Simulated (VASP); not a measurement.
# LiTaO3: excitons from the Bethe-Salpeter equation

Wanted: the lowest vertical excitons of LiTaO3 and its absorption. The cell has space group R3c. The start is a cell from a database of measured crystal structures.

Method: LDA; plane waves and PAW (Li_GW, Ta_sv_GW, O_GW), in the first sound run; inputs show where later runs differ, in VASP 6.6.1.

### Step 1. Starting point

Symmetry: R3c, No. 161, trigonal system. Conventional cell: a = 5.154 Å, b = 5.154 Å, c = 13.783 Å, α = 90.00°, β = 90.00°, γ = 120.00°. Nearest to Li lie 6 O at 2.04 to 2.31 Å. Ta has 6 O at 1.91 to 2.07 Å nearest. Nearest to O lie 2 Ta at 1.91 to 2.07 Å and 2 Li at 2.04 to 2.31 Å. Farther neighbours and most contacts between anions are not listed.

### Step 2. Ground state

The orbitals come from a self-consistent LDA run with a tight EDIFF and a narrow smearing. KPOINTS_OPT adds the bands along a path, which shows whether the mesh holds the band edges.

Contents of INCAR:

```
SYSTEM = LiTaO3
PREC = Accurate
ENCUT = 440
EDIFF = 1E-08
NELM = 100
ISMEAR = 0
SIGMA = 0.01
LREAL = .FALSE.
ALGO = Normal
GGA = CA
NBANDS = 42
LASPH = .TRUE.
LORBIT = 11
LWAVE = .TRUE.
LCHARG = .FALSE.
KPAR = 8
```

Contents of POSCAR:

```
LiTaO3
1.0
    2.5770000000      1.4878316437      4.5943333333
   -2.5770000000      1.4878316437      4.5943333333
    0.0000000000     -2.9756632874      4.5943333333
Li Ta O
2 2 6
Direct
    0.2808000000      0.2808000000      0.2808000000
    0.7808000000      0.7808000000      0.7808000000
    0.0009000000      0.0009000000      0.0009000000
    0.5009000000      0.5009000000      0.5009000000
    0.1192700000      0.3637000000      0.7264300000
    0.7264300000      0.1192700000      0.3637000000
    0.3637000000      0.7264300000      0.1192700000
    0.2264300000      0.8637000000      0.6192700000
    0.8637000000      0.6192700000      0.2264300000
    0.6192700000      0.2264300000      0.8637000000
```

Contents of KPOINTS:

```
Automatic mesh
0
Gamma
6 6 6
0 0 0
```

Contents of KPOINTS_OPT:

```
Line mode
8
Line-mode
Reciprocal
  0.00000000   0.00000000   0.00000000 GAMMA
  0.50000000   0.00000000   0.00000000 L

  0.50000000   0.00000000   0.00000000 L
  0.50000000   0.23658182  -0.23658182 B1

  0.76341818   0.50000000   0.23658182 B
  0.50000000   0.50000000   0.50000000 Z

  0.50000000   0.50000000   0.50000000 Z
  0.00000000   0.00000000   0.00000000 GAMMA

  0.00000000   0.00000000   0.00000000 GAMMA
  0.36829091   0.00000000  -0.36829091 X

  0.63170909   0.36829091   0.00000000 Q
  0.50000000   0.50000000   0.00000000 F

  0.50000000   0.50000000   0.00000000 F
  0.63170909   0.63170909   0.23658182 P1

  0.63170909   0.63170909   0.23658182 P1
  0.50000000   0.50000000   0.50000000 Z

  0.50000000   0.00000000   0.00000000 L
  0.76341818   0.36829091   0.36829091 P
```

The projector-augmented-wave data sets are Li_GW, Ta_sv_GW and O_GW (LDA family, release 64).

The run is started by

```console
> mpirun -np 8 vasp_std
```

Output:

```text
[banner, memory and clock lines left out]
running    8 mpi-ranks, on    1 nodes
 distrk:  each k-point on    1 cores,    8 groups
 distr:  one band on    1 cores,    1 groups

 POSCAR found type information on POSCAR LiTaO
 POSCAR found :  3 types and      10 ions
|                                                                             |
|           W    W    AA    RRRRR   N    N  II  N    N   GGGG   !!!           |
|           W    W   A  A   R    R  NN   N  II  NN   N  G    G  !!!           |
|           W    W  A    A  R    R  N N  N  II  N N  N  G       !!!           |
|           W WW W  AAAAAA  RRRRR   N  N N  II  N  N N  G  GGG   !            |
|           WW  WW  A    A  R   R   N   NN  II  N   NN  G    G                |
|           W    W  A    A  R    R  N    N  II  N    N   GGGG   !!!           |
|                                                                             |
|     For optimal performance we recommend to set                             |
|       NCORE = 2 up to number-of-cores-per-socket                            |
|     NCORE specifies how many cores store one orbital (NPAR=cpu/NCORE).      |
|     This setting can greatly improve the performance of VASP for DFT.       |
|     The default, NCORE=1 might be grossly inefficient on modern             |
|     multi-core architectures or massively parallel machines. Do your        |
|     Unfortunately you need to use the default for GW and RPA                |
|     calculations (for HF NCORE is supported but not extensively tested      |
|     yet).                                                                   |
|                                                                             |

 LDA part: xc-table for (Slater(with rela. corr.)+CA(PZ))
 , standard interpolation
 POSCAR, INCAR and KPOINTS ok, starting setup
 FFT: planning ... GRIDC
 FFT: planning ... GRID_SOFT
 FFT: planning ... GRID
 WAVECAR not read
 entering main loop
       N       E                     dE             d eps       ncg     rms          rms(c)
DAV:   1     0.632772506673E+03    0.63277E+03   -0.32580E+04  2696   0.135E+03
DAV:   2    -0.691747828912E+02   -0.70195E+03   -0.66314E+03  3962   0.574E+02
DAV:   3    -0.115283617129E+03   -0.46109E+02   -0.45530E+02  3416   0.135E+02
DAV:   4    -0.117217588942E+03   -0.19340E+01   -0.19275E+01  3920   0.286E+01
DAV:   5    -0.117279441565E+03   -0.61853E-01   -0.61821E-01  3640   0.416E+00    0.819E+01
DAV:   6    -0.977739730382E+02    0.19505E+02   -0.81682E+01  4248   0.631E+01    0.135E+02
DAV:   7    -0.983598799658E+02   -0.58591E+00   -0.37784E+00  3472   0.107E+01    0.110E+02
DAV:   8    -0.976972188171E+02    0.66266E+00   -0.45441E+00  4096   0.158E+01    0.117E+02
DAV:   9    -0.974638296816E+02    0.23339E+00   -0.27703E+00  4056   0.110E+01    0.293E+02
DAV:  10    -0.979918483615E+02   -0.52802E+00   -0.70955E-01  4054   0.619E+00    0.388E+02
DAV:  11    -0.974278583216E+02    0.56399E+00   -0.30760E-01  4046   0.403E+00    0.251E+02
DAV:  12    -0.970311660985E+02    0.39669E+00   -0.80589E-01  4036   0.603E+00    0.925E+01
DAV:  13    -0.969862330320E+02    0.44933E-01   -0.14270E-01  4306   0.237E+00    0.733E+00
DAV:  14    -0.969854881467E+02    0.74489E-03   -0.11240E-02  4192   0.589E-01    0.130E+01
DAV:  15    -0.969846167210E+02    0.87143E-03   -0.22837E-03  4078   0.377E-01    0.633E+00
DAV:  16    -0.969844903460E+02    0.12637E-03   -0.78804E-04  4020   0.199E-01    0.536E-02
DAV:  17    -0.969844902738E+02    0.72148E-07   -0.20362E-05  3790   0.297E-02    0.774E-01
DAV:  18    -0.969844858021E+02    0.44718E-05   -0.12914E-05  4024   0.252E-02    0.221E-01
DAV:  19    -0.969844857748E+02    0.27308E-07   -0.60746E-07  3848   0.544E-03    0.553E-02
DAV:  20    -0.969844858078E+02   -0.33058E-07   -0.85819E-08  3512   0.205E-03    0.141E-02
DAV:  21    -0.969844858109E+02   -0.30668E-08   -0.65038E-09  2284   0.558E-04
   1 F= -.96984486E+02 E0= -.96984486E+02  d E =-.112806-115
 Start KPOINTS_OPT (optional k-point list driver)
k-point batch [1-32\72]
       N       E                     dE             ncg
DAV:   1    -0.721272694397E+03   -0.35806E+05     2704
DAV:   2    -0.224303234068E+05   -0.21709E+05     3940
DAV:   3    -0.239700918587E+05   -0.15398E+04     3592
DAV:   4    -0.240419398681E+05   -0.71848E+02     4200
DAV:   5    -0.240434955747E+05   -0.15557E+01     3704
DAV:   6    -0.240435276695E+05   -0.32095E-01     3808
DAV:   7    -0.240435284518E+05   -0.78232E-03     3928
DAV:   8    -0.240435284699E+05   -0.18090E-04     3920
DAV:   9    -0.240435284705E+05   -0.57158E-06     3404
DAV:  10    -0.240435284705E+05   -0.11161E-07     2368
DAV:  11    -0.240435284705E+05   -0.50204E-08     2296
[...]
k-point batch [65-72\72]
       N       E                     dE             ncg
DAV:   1     0.365455870112E+05   -0.12623E+05      672
DAV:   2     0.311643658591E+05   -0.53812E+04     1002
DAV:   3     0.308019500296E+05   -0.36242E+03      912
DAV:   4     0.307851985932E+05   -0.16751E+02     1048
DAV:   5     0.307849032668E+05   -0.29533E+00      920
DAV:   6     0.307848962550E+05   -0.70118E-02      952
DAV:   7     0.307848960665E+05   -0.18852E-03      976
DAV:   8     0.307848960616E+05   -0.49662E-05      944
DAV:   9     0.307848960614E+05   -0.14453E-06      864
DAV:  10     0.307848960614E+05   -0.50823E-08      584
 writing wavefunctions
```

Wall time 2.5 min (8 MPI ranks of AMD EPYC 7R43, shared host); peak memory 2.5 GiB.

The logs omit lines about the potential files and the build; timing stands in the text.

From OUTCAR (step 2):

```text
ion  position               nearest neighbor table
   1  0.281  0.281  0.281-   8 2.04  10 2.04   9 2.04   5 2.31   7 2.31   6 2.31   4 3.03   3 3.07
                             3 3.07   3 3.07
   2  0.781  0.781  0.781-   7 2.04   6 2.04   5 2.04   9 2.31   8 2.31  10 2.31   3 3.03   4 3.07
                             4 3.07   4 3.07
   3  0.001  0.001  0.001-   5 1.91   6 1.91   7 1.91   9 2.07   8 2.07  10 2.07   2 3.03   1 3.07
                             1 3.07   1 3.07
   4  0.501  0.501  0.501-   9 1.91  10 1.91   8 1.91   5 2.07   7 2.07   6 2.07   1 3.03   2 3.07
                             2 3.07   2 3.07
   5  0.119  0.364  0.726-   3 1.91   2 2.04   4 2.07   1 2.31
   6  0.726  0.119  0.364-   3 1.91   2 2.04   4 2.07   1 2.31
   7  0.364  0.726  0.119-   3 1.91   2 2.04   4 2.07   1 2.31
   8  0.226  0.864  0.619-   4 1.91   1 2.04   3 2.07   2 2.31
   9  0.864  0.619  0.226-   4 1.91   1 2.04   3 2.07   2 2.31
  10  0.619  0.226  0.864-   4 1.91   1 2.04   3 2.07   2 2.31

  LATTYP: Found a trigonal (rhomboedric) cell.
 ALAT       =     5.4737985693
 COS(alpha) =     0.5567168643

 Subroutine GETGRP returns: Found  6 space group operations
 (whereof  3 operations were pure point group operations)

The static configuration has the point symmetry C_3 .
 The point group associated with its full space group is C_3v.

 Found     32 irreducible k-points:

   k-points           NKPTS =     32   k-points in BZ     NKDIM =     32   number of bands    NBANDS=     42

   dimension x,y,z NGX =    40 NGY =   40 NGZ =   40
   dimension x,y,z NGXF=    80 NGYF=   80 NGZF=   80

   ENCUT  =  440.0 eV  32.34 Ry    5.69 a.u.   9.36  9.36  9.36*2*pi/ulx,y,z

   NELECT =      64.0000    total number of electrons

 k-points in reciprocal lattice and weights: Automatic mesh
   0.00000000  0.00000000  0.00000000       0.005
   0.16666667  0.00000000 -0.00000000       0.028
   0.33333333  0.00000000 -0.00000000       0.028
   0.50000000  0.00000000  0.00000000       0.014
   0.16666667  0.16666667 -0.00000000       0.028
   0.33333333  0.16666667  0.00000000       0.056
   0.50000000  0.16666667 -0.00000000       0.056
  -0.33333333  0.16666667  0.00000000       0.056
  -0.16666667  0.16666667  0.00000000       0.028
[...]
-0.33333333  0.50000000  0.33333333       0.028
   0.50000000  0.50000000  0.50000000       0.005

 average (electrostatic) potential at core
       1 -11.0771       2 -11.0771       3 -88.7573       4 -88.7573       5 -71.2802
       6 -71.2802       7 -71.2802       8 -71.2802       9 -71.2802      10 -71.2802

 E-fermi :   3.0382

 k-point     1 :       0.0000    0.0000    0.0000
  band No.  band energies     occupation
    ...
     28       2.3856      2.00000
     29       2.3856      2.00000
     30       2.5013      2.00000
     31       2.8562      2.00000
     32       2.8562      2.00000
     33       6.6439      0.00000
     34       6.6439      0.00000
     35       6.9981      0.00000
     36       8.7373      0.00000
     37       8.7373      0.00000
    ...

 k-point     2 :       0.1667    0.0000   -0.0000
  band No.  band energies     occupation
    ...
     28       2.3210      2.00000
     29       2.4945      2.00000
     30       2.5548      2.00000
     31       2.7252      2.00000
     32       2.7955      2.00000
     33       6.7782      0.00000
     34       6.8018      0.00000
     35       7.1488      0.00000
     36       8.7480      0.00000
     37       8.8294      0.00000
    ...

 k-point     3 :       0.3333    0.0000   -0.0000
  band No.  band energies     occupation
    ...
     28       2.3983      2.00000
     29       2.4446      2.00000
     30       2.5402      2.00000
     31       2.6675      2.00000
     32       2.7743      2.00000
     33       7.0781      0.00000
     34       7.2053      0.00000
     35       7.6603      0.00000
     36       8.3868      0.00000
     37       8.7040      0.00000
    ...

  Total       -5.9518329     -5.9518329     -5.8453030      0.0000000     -0.0000000     -0.0000000
  in kB      -90.2234337    -90.2234337    -88.6085544      0.0000000     -0.0000000     -0.0000000
  external PRESSURE =     -89.6851406 kB  Pullay stress =       0.0000000 kB

  energy-cutoff  :      440.00
  volume of cell :      105.69
      direct lattice vectors                 reciprocal lattice vectors
     2.577000000  1.487831644  4.594333333     0.194024059  0.112019843  0.072553145
    -2.577000000  1.487831644  4.594333333    -0.194024059  0.112019843  0.072553145
     0.000000000 -2.975663287  4.594333333     0.000000000 -0.224039685  0.072553145

 POSITION                                       TOTAL-FORCE (eV/Angst)
 -----------------------------------------------------------------------------------
      0.00000      0.00000      3.87027         0.000000     -0.000000      0.062246
      0.00000      0.00000     10.76177         0.000000     -0.000000      0.062246
      0.00000      0.00000      0.01240         0.000000     -0.000000     -0.235892
      0.00000      0.00000      6.90390         0.000000      0.000000     -0.235892
     -0.62990     -1.44303      5.55639         0.043030      0.044697      0.057882
      1.56465      0.17601      5.55639        -0.060223      0.014917      0.057882
     -0.93476      1.26702      5.55639         0.017193     -0.059614      0.057882
     -1.64224     -0.22081      7.85355        -0.017193     -0.059614      0.057882
      0.62990      1.53263      7.85355        -0.043030      0.044697      0.057882
      1.01235     -1.31182      7.85355         0.060223      0.014917      0.057882
 -----------------------------------------------------------------------------------
    total drift:                                0.000000      0.000000      0.000514

  FREE ENERGIE OF THE ION-ELECTRON SYSTEM (eV)
  ---------------------------------------------------
  free  energy   TOTEN  =       -96.9844858109 eV

  energy  without entropy=      -96.9844858109  energy(sigma->0) =      -96.98448581

 total charge
# of ion       s       p       d       f       tot
--------------------------------------------------
    1        0.110   0.171   0.000   0.000   0.281
    2        0.110   0.171   0.000   0.000   0.281
    3        3.467   6.107   2.080   0.257  11.911
    4        3.467   6.107   2.080   0.257  11.911
    5        1.534   3.473   0.000   0.000   5.007
    6        1.534   3.473   0.000   0.000   5.007
    7        1.534   3.473   0.000   0.000   5.007
    8        1.534   3.473   0.000   0.000   5.007
    9        1.534   3.473   0.000   0.000   5.007
   10        1.534   3.473   0.000   0.000   5.007
--------------------------------------------------
tot         16.359  33.393   4.160   0.514  54.426

[... 3 further parts left out ...]
```

This step gave:

| Property | Result |
| --- | --- |
| free energy (TOTEN) | -96.9845 eV |
| Fermi energy | 3.038 eV |
| pressure | -8.969 GPa |
| least gap on mesh and path | 3.766 eV |
| least direct gap on mesh and path | 3.788 eV |

The highest empty bands on the path are converged less tightly, to about 0.1 eV. The electronic bands at the labelled points (eV, zero at the valence-band top; v1 is the highest filled band, c1 the lowest empty one):

| point | v4 | v3 | v2 | v1 | c1 | c2 | c3 | c4 |
| --- | --- | --- | --- | --- | --- | --- | --- | --- |
| Γ | -0.49 | -0.38 | -0.02 | -0.02 | 3.77 | 3.77 | 4.12 | 5.86 |
| 0.57 of the way | -0.43 | -0.35 | -0.20 | -0.08 | 4.11 | 4.18 | 4.62 | 5.66 |
| L | -0.35 | -0.35 | -0.25 | -0.25 | 4.57 | 4.57 | 5.24 | 5.24 |
| 0.57 of the way | -0.52 | -0.52 | -0.23 | -0.23 | 4.30 | 4.30 | 5.25 | 5.25 |
| B1 | -0.69 | -0.69 | -0.32 | -0.32 | 4.34 | 4.34 | 5.20 | 5.20 |
| jump to B | -0.69 | -0.69 | -0.32 | -0.32 | 4.34 | 4.34 | 5.20 | 5.20 |
| 0.57 of the way | -0.54 | -0.54 | -0.29 | -0.29 | 4.81 | 4.81 | 5.36 | 5.36 |
| Z | -0.30 | -0.30 | -0.30 | -0.30 | 5.15 | 5.15 | 5.45 | 5.45 |
| 0.43 of the way | -0.53 | -0.53 | -0.05 | -0.05 | 4.52 | 4.54 | 4.54 | 5.87 |
| Γ | -0.49 | -0.38 | -0.02 | -0.02 | 3.77 | 3.77 | 4.12 | 5.86 |
| 0.43 of the way | -0.49 | -0.34 | -0.27 | -0.04 | 4.02 | 4.23 | 4.42 | 5.57 |
| X | -0.83 | -0.53 | -0.44 | -0.15 | 3.97 | 4.51 | 5.18 | 5.24 |
| jump to Q | -0.83 | -0.53 | -0.44 | -0.15 | 3.97 | 4.51 | 5.18 | 5.24 |
| 0.43 of the way | -0.83 | -0.66 | -0.42 | -0.20 | 3.85 | 4.50 | 5.15 | 5.21 |
| F | -0.86 | -0.59 | -0.44 | -0.27 | 3.83 | 4.48 | 5.10 | 5.17 |
| 0.43 of the way | -0.83 | -0.70 | -0.48 | -0.23 | 3.92 | 4.49 | 5.16 | 5.16 |
| P1 | -0.82 | -0.78 | -0.51 | -0.17 | 4.25 | 4.53 | 5.13 | 5.32 |
| 0.57 of the way | -0.50 | -0.45 | -0.39 | -0.23 | 4.81 | 4.95 | 5.28 | 5.46 |
| Z | -0.30 | -0.30 | -0.30 | -0.30 | 5.15 | 5.15 | 5.45 | 5.45 |
| jump to L | -0.35 | -0.35 | -0.25 | -0.25 | 4.57 | 4.57 | 5.24 | 5.24 |
| 0.43 of the way | -0.51 | -0.44 | -0.34 | -0.18 | 4.44 | 4.59 | 5.07 | 5.40 |
| P | -0.82 | -0.78 | -0.51 | -0.17 | 4.25 | 4.53 | 5.13 | 5.32 |

Of the projections kept (Li, Ta, O), the largest for each band there; the rest of the weight can lie on other orbitals:

| point | v4 | v3 | v2 | v1 | c1 | c2 | c3 | c4 |
| --- | --- | --- | --- | --- | --- | --- | --- | --- |
| Γ | O 0.89 | O 0.85 | O 0.97 | O 0.97 | Ta 0.91 | Ta 0.91 | Ta 0.85 | Ta 0.78 |
| L | O 0.94 | O 0.94 | O 0.96 | O 0.96 | Ta 0.83 | Ta 0.83 | Ta 0.75 | Ta 0.75 |
| B1 | O 0.87 | O 0.87 | O 0.92 | O 0.92 | Ta 0.81 | Ta 0.81 | Ta 0.77 | Ta 0.77 |
| B | O 0.87 | O 0.87 | O 0.92 | O 0.92 | Ta 0.81 | Ta 0.81 | Ta 0.77 | Ta 0.77 |
| Z | O 0.94 | O 0.94 | O 0.94 | O 0.94 | Ta 0.81 | Ta 0.81 | Ta 0.76 | Ta 0.76 |
| Γ | O 0.89 | O 0.85 | O 0.97 | O 0.97 | Ta 0.91 | Ta 0.91 | Ta 0.85 | Ta 0.78 |

The cell has a gap of 3.77 eV on mesh and path and a pressure of -9.0 GPa, which holds the misfit of the given cell and coordinates with this functional, and any error of cutoff, mesh and data sets. Spin-orbit coupling is left out, which can shift or reorder these edges. Forces of up to 0.24 eV/Å remain in these settings.

(Continued in part 2 of 4.)

[Lines on the potential files, build, host, timing and source positions are cut from VASP's logs without a mark.]

[Logs are printed without paths, hosts, clocks, repeated set-up lines and the standing remarks that a program may print on its own settings, such as how far it seeks lower states.]

[Hosts, paths, dates, database ids (printed as entryN), source tags and the programs' standing remarks are cut or masked in the printed files.]

[Pressures printed for these runs are not shown converged in the cutoff: they can be off by several GPa and have the wrong sign.]

[In band tables of VASP the shares of atoms and orbitals are scaled to a sum of 1 inside the atoms' spheres.]
